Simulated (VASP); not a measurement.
# Na4SeS (P4/mmm) in VASP: notebook, part 2 of 2

VASP 6.6.1. The steps go on from the part before.

### 4 Single point, PBEsol+D3(BJ)

Contents of INCAR:

```
SYSTEM = Na4SeS
ALGO     = Normal         ! electronic algorithm
EDIFF    = 1E-6           ! SCF threshold, eV
ENCUT    = 520            ! plane-wave cutoff, eV
GGA      = PS             ! functional
ISIF     = 2              ! what is computed and relaxed
ISMEAR   = 0              ! smearing method
IVDW     = 12             ! dispersion correction
LASPH    = .TRUE.         ! aspherical terms in the spheres
LCHARG   = .TRUE.         ! write CHGCAR
LELF     = .TRUE.         ! ELF
LREAL    = .FALSE.        ! projectors in reciprocal space
LVHAR    = .TRUE.       
LWAVE    = .FALSE.        ! write WAVECAR
NBANDS   = 29             ! bands
NELM     = 80             ! most SCF steps
PREC     = Accurate       ! precision mode
SIGMA    = 0.01           ! smearing width, eV
```

Contents of KPOINTS:

```
k-points
0
G
  4 4 2
  0 0 0
```

Contents of POSCAR:

```
Na4SeS
1.0
    4.6925330000      0.0000000000      0.0000000000
    0.0000000000      4.6925330000      0.0000000000
    0.0000000000      0.0000000000      6.6505070000
Na Se S
4 1 1
Direct
    0.5000000000      0.0000000000      0.7565800000
    0.0000000000      0.5000000000      0.2434200000
    0.5000000000      0.0000000000      0.2434200000
    0.0000000000      0.5000000000      0.7565800000
    0.5000000000      0.5000000000      0.5000000000
    0.0000000000      0.0000000000      0.0000000000
```

Command:

```console
cat potpaw_PBE.64/Na_pv/POTCAR potpaw_PBE.64/Se/POTCAR potpaw_PBE.64/S/POTCAR > POTCAR
mpirun -np 1 vasp_std > vasp.out
```

It took 80 s on 1 thread of Intel Xeon 8259CL, shared host; peak memory 0.26 GiB.

Results (log left out):

```
Free energy                : -21.5241 eV
Pressure                   : -1.6 GPa
Largest force              : 0.018 eV/Å
Band gap on the k mesh     : 2.16 eV
Dispersion energy per atom : -0.234 eV
```

Forces on the atoms (eV/Å):
```
Na   0.000  0.000  0.018
Na   0.000  0.000 -0.018
Na   0.000  0.000 -0.018
Na   0.000  0.000  0.018
Se   0.000  0.000  0.000
S    0.000  0.000  0.000
```

Levels at points of the mesh, in eV from the valence-band top:
```csv
k point,band 17,band 18,band 19,band 20,band 21,band 22,band 23,band 24
"(0.00, 0.00, 0.00)",-0.55,-0.03,0.00,0.00,2.16,3.51,5.63,7.33
"(0.50, 0.00, 0.00)",-0.76,-0.75,-0.30,-0.05,4.75,5.14,5.60,5.71
"(0.50, 0.50, 0.00)",-0.55,-0.53,-0.53,-0.51,3.43,3.57,5.61,5.61
"(0.00, 0.00, 0.50)",-0.40,-0.40,-0.18,-0.18,3.79,3.83,6.28,6.38
"(0.50, 0.00, 0.50)",-0.29,-0.18,-0.18,-0.04,4.35,4.47,6.08,6.46
"(0.50, 0.50, 0.50)",-1.09,-1.09,-0.67,-0.67,4.51,4.55,6.73,6.73
```

Caveat: the k points lie up to 0.47 Å⁻¹ apart; the PAW data sets were made with another functional, which shifts forces and pressure a little.

### 5 Single point, PBEsol+D3(BJ)

Contents of INCAR:

```
SYSTEM = Na4SeS
ALGO = Normal
EDIFF = 1E-7
ENCUT = 520
GGA = PS
ISIF = 2
ISMEAR = 0
IVDW = 12
LASPH = .TRUE.
LCHARG = .FALSE.
LREAL = .FALSE.
LWAVE = .FALSE.
NBANDS = 29
NELM = 60
PREC = Accurate
SIGMA = 0.01
```

Contents of KPOINTS:

```
k-points
0
G
  4 4 4
  0 0 0
```

POSCAR is that of step 4.

Command:

```console
cat potpaw_PBE.64/Na_pv/POTCAR potpaw_PBE.64/Se/POTCAR potpaw_PBE.64/S/POTCAR > POTCAR
mpirun -np 1 vasp_std > vasp.out
```

It took 2.1 min on 1 thread of Intel Xeon 8259CL, shared host; peak memory 0.27 GiB.

The run converged. Its results:

```
Free energy                : -21.5255 eV
Pressure                   : -1.6 GPa
Largest force              : 0.018 eV/Å
Band gap on the k mesh     : 2.16 eV
Dispersion energy per atom : -0.234 eV
```

Forces in eV/Å, atoms in the order of the input:
```
Na   0.000  0.000  0.018
Na   0.000  0.000 -0.018
Na   0.000  0.000 -0.018
Na   0.000  0.000  0.018
Se   0.000  0.000  0.000
S    0.000  0.000  0.000
```

Levels at points of the mesh, in eV from the valence-band top:
| k point | band 16 | band 17 | band 18 | band 19 | band 20 | band 21 | band 22 | band 23 | band 24 | band 25 |
| --- | --- | --- | --- | --- | --- | --- | --- | --- | --- | --- |
| (0.00, 0.00, 0.00) | -0.55 | -0.55 | -0.03 | 0.00 | 0.00 | 2.16 | 3.51 | 5.63 | 7.33 | 7.33 |
| (0.50, 0.00, 0.00) | -1.36 | -0.76 | -0.75 | -0.30 | -0.05 | 4.75 | 5.14 | 5.60 | 5.71 | 6.69 |
| (0.50, 0.50, 0.00) | -1.59 | -0.55 | -0.53 | -0.53 | -0.52 | 3.43 | 3.57 | 5.61 | 5.61 | 8.27 |
| (0.00, 0.00, 0.50) | -1.05 | -0.40 | -0.40 | -0.18 | -0.18 | 3.79 | 3.83 | 6.28 | 6.38 | 6.59 |
| (0.50, 0.00, 0.50) | -1.75 | -0.29 | -0.18 | -0.18 | -0.05 | 4.35 | 4.47 | 6.08 | 6.46 | 6.71 |
| (0.50, 0.50, 0.50) | -1.16 | -1.09 | -1.09 | -0.67 | -0.67 | 4.51 | 4.55 | 6.73 | 6.73 | 6.82 |

Caveat: the PAW data sets were made with another functional, which shifts forces and pressure a little.

### 6 Single point, PBEsol+D3(BJ)

Contents of INCAR:

```
SYSTEM = Na4SeS
ALGO = Normal
EDIFF = 1E-6
ENCUT = 520
GGA = PS
ISIF = 2
ISMEAR = 0
IVDW = 12
LASPH = .True.
LCHARG = .False.
LREAL = .False.
LWAVE = .False.
NBANDS = 29
NELM = 60
PREC = Accurate
SIGMA = 0.01
```

Contents of KPOINTS:

```
k-points
0
Gamma
  6 6 4
  0 0 0
```

POSCAR is that of step 5.

Potentials or basis: VASP PAW PBE potentials, release 64 (Na_pv, Se, S).

Command:

```console
cat potpaw_PBE.64/Na_pv/POTCAR potpaw_PBE.64/Se/POTCAR potpaw_PBE.64/S/POTCAR > POTCAR
mpirun -np 1 vasp_std > vasp.out
```

Run time: 2.5 min. Hardware: 1 thread of Intel Xeon 8259CL, shared host; peak memory 0.3 GiB.

The run converged. Its results:

| Property | Result |
| --- | --- |
| Free energy | -21.5292 eV |
| Pressure | -1.6 GPa |
| Largest force | 0.019 eV/Å |
| Band gap on the k mesh | 2.16 eV |
| Dispersion energy per atom | -0.234 eV |

Forces on the atoms (eV/Å):
```
Na   0.000  0.000  0.019
Na   0.000  0.000 -0.019
Na   0.000  0.000 -0.019
Na   0.000  0.000  0.019
Se   0.000  0.000  0.000
S    0.000  0.000  0.000
```

Levels at points of the mesh, in eV from the valence-band top:
| k point | band 16 | band 17 | band 18 | band 19 | band 20 | band 21 | band 22 | band 23 | band 24 | band 25 |
| --- | --- | --- | --- | --- | --- | --- | --- | --- | --- | --- |
| (0.00, 0.00, 0.00) | -0.55 | -0.55 | -0.03 | 0.00 | 0.00 | 2.16 | 3.51 | 5.63 | 7.33 | 7.33 |
| (0.50, 0.00, 0.00) | -1.36 | -0.75 | -0.75 | -0.30 | -0.05 | 4.76 | 5.14 | 5.60 | 5.71 | 6.69 |
| (0.50, 0.50, 0.00) | -1.59 | -0.55 | -0.53 | -0.53 | -0.51 | 3.43 | 3.57 | 5.61 | 5.61 | 8.27 |
| (0.00, 0.00, 0.50) | -1.05 | -0.40 | -0.40 | -0.18 | -0.18 | 3.79 | 3.83 | 6.28 | 6.39 | 6.59 |
| (0.50, 0.00, 0.50) | -1.75 | -0.29 | -0.18 | -0.18 | -0.05 | 4.35 | 4.47 | 6.08 | 6.46 | 6.71 |
| (0.50, 0.50, 0.50) | -1.15 | -1.09 | -1.09 | -0.67 | -0.67 | 4.51 | 4.55 | 6.73 | 6.73 | 6.82 |

Caveat: the PAW data sets were made with another functional, which shifts forces and pressure a little.

### 7 Overview

```tsv
k mesh	gap on the mesh (eV)	pressure (GPa)	largest force (eV/Å)
2 × 2 × 1	2.13	-1.1	-
2 × 2 × 2	2.11	-1.3	0.01
4 × 4 × 2	2.16	-1.6	0.02
4 × 4 × 4	2.16	-1.6	0.02
6 × 6 × 4	2.16	-1.6	0.02
```

Alike in all rows: task single point; level PBEsol+D3(BJ); potentials or basis VASP PAW PBE potentials, release 64 (Na_pv, Se, S); no spin polarisation; cell as given; cutoff (eV) 520; smearing gaussian 0.01 eV.

Caveats: some runs use coarse meshes; the PAW data sets were made with another functional, which shifts forces and pressure a little.

Absolute energies hang on the potentials; compare differences alone.
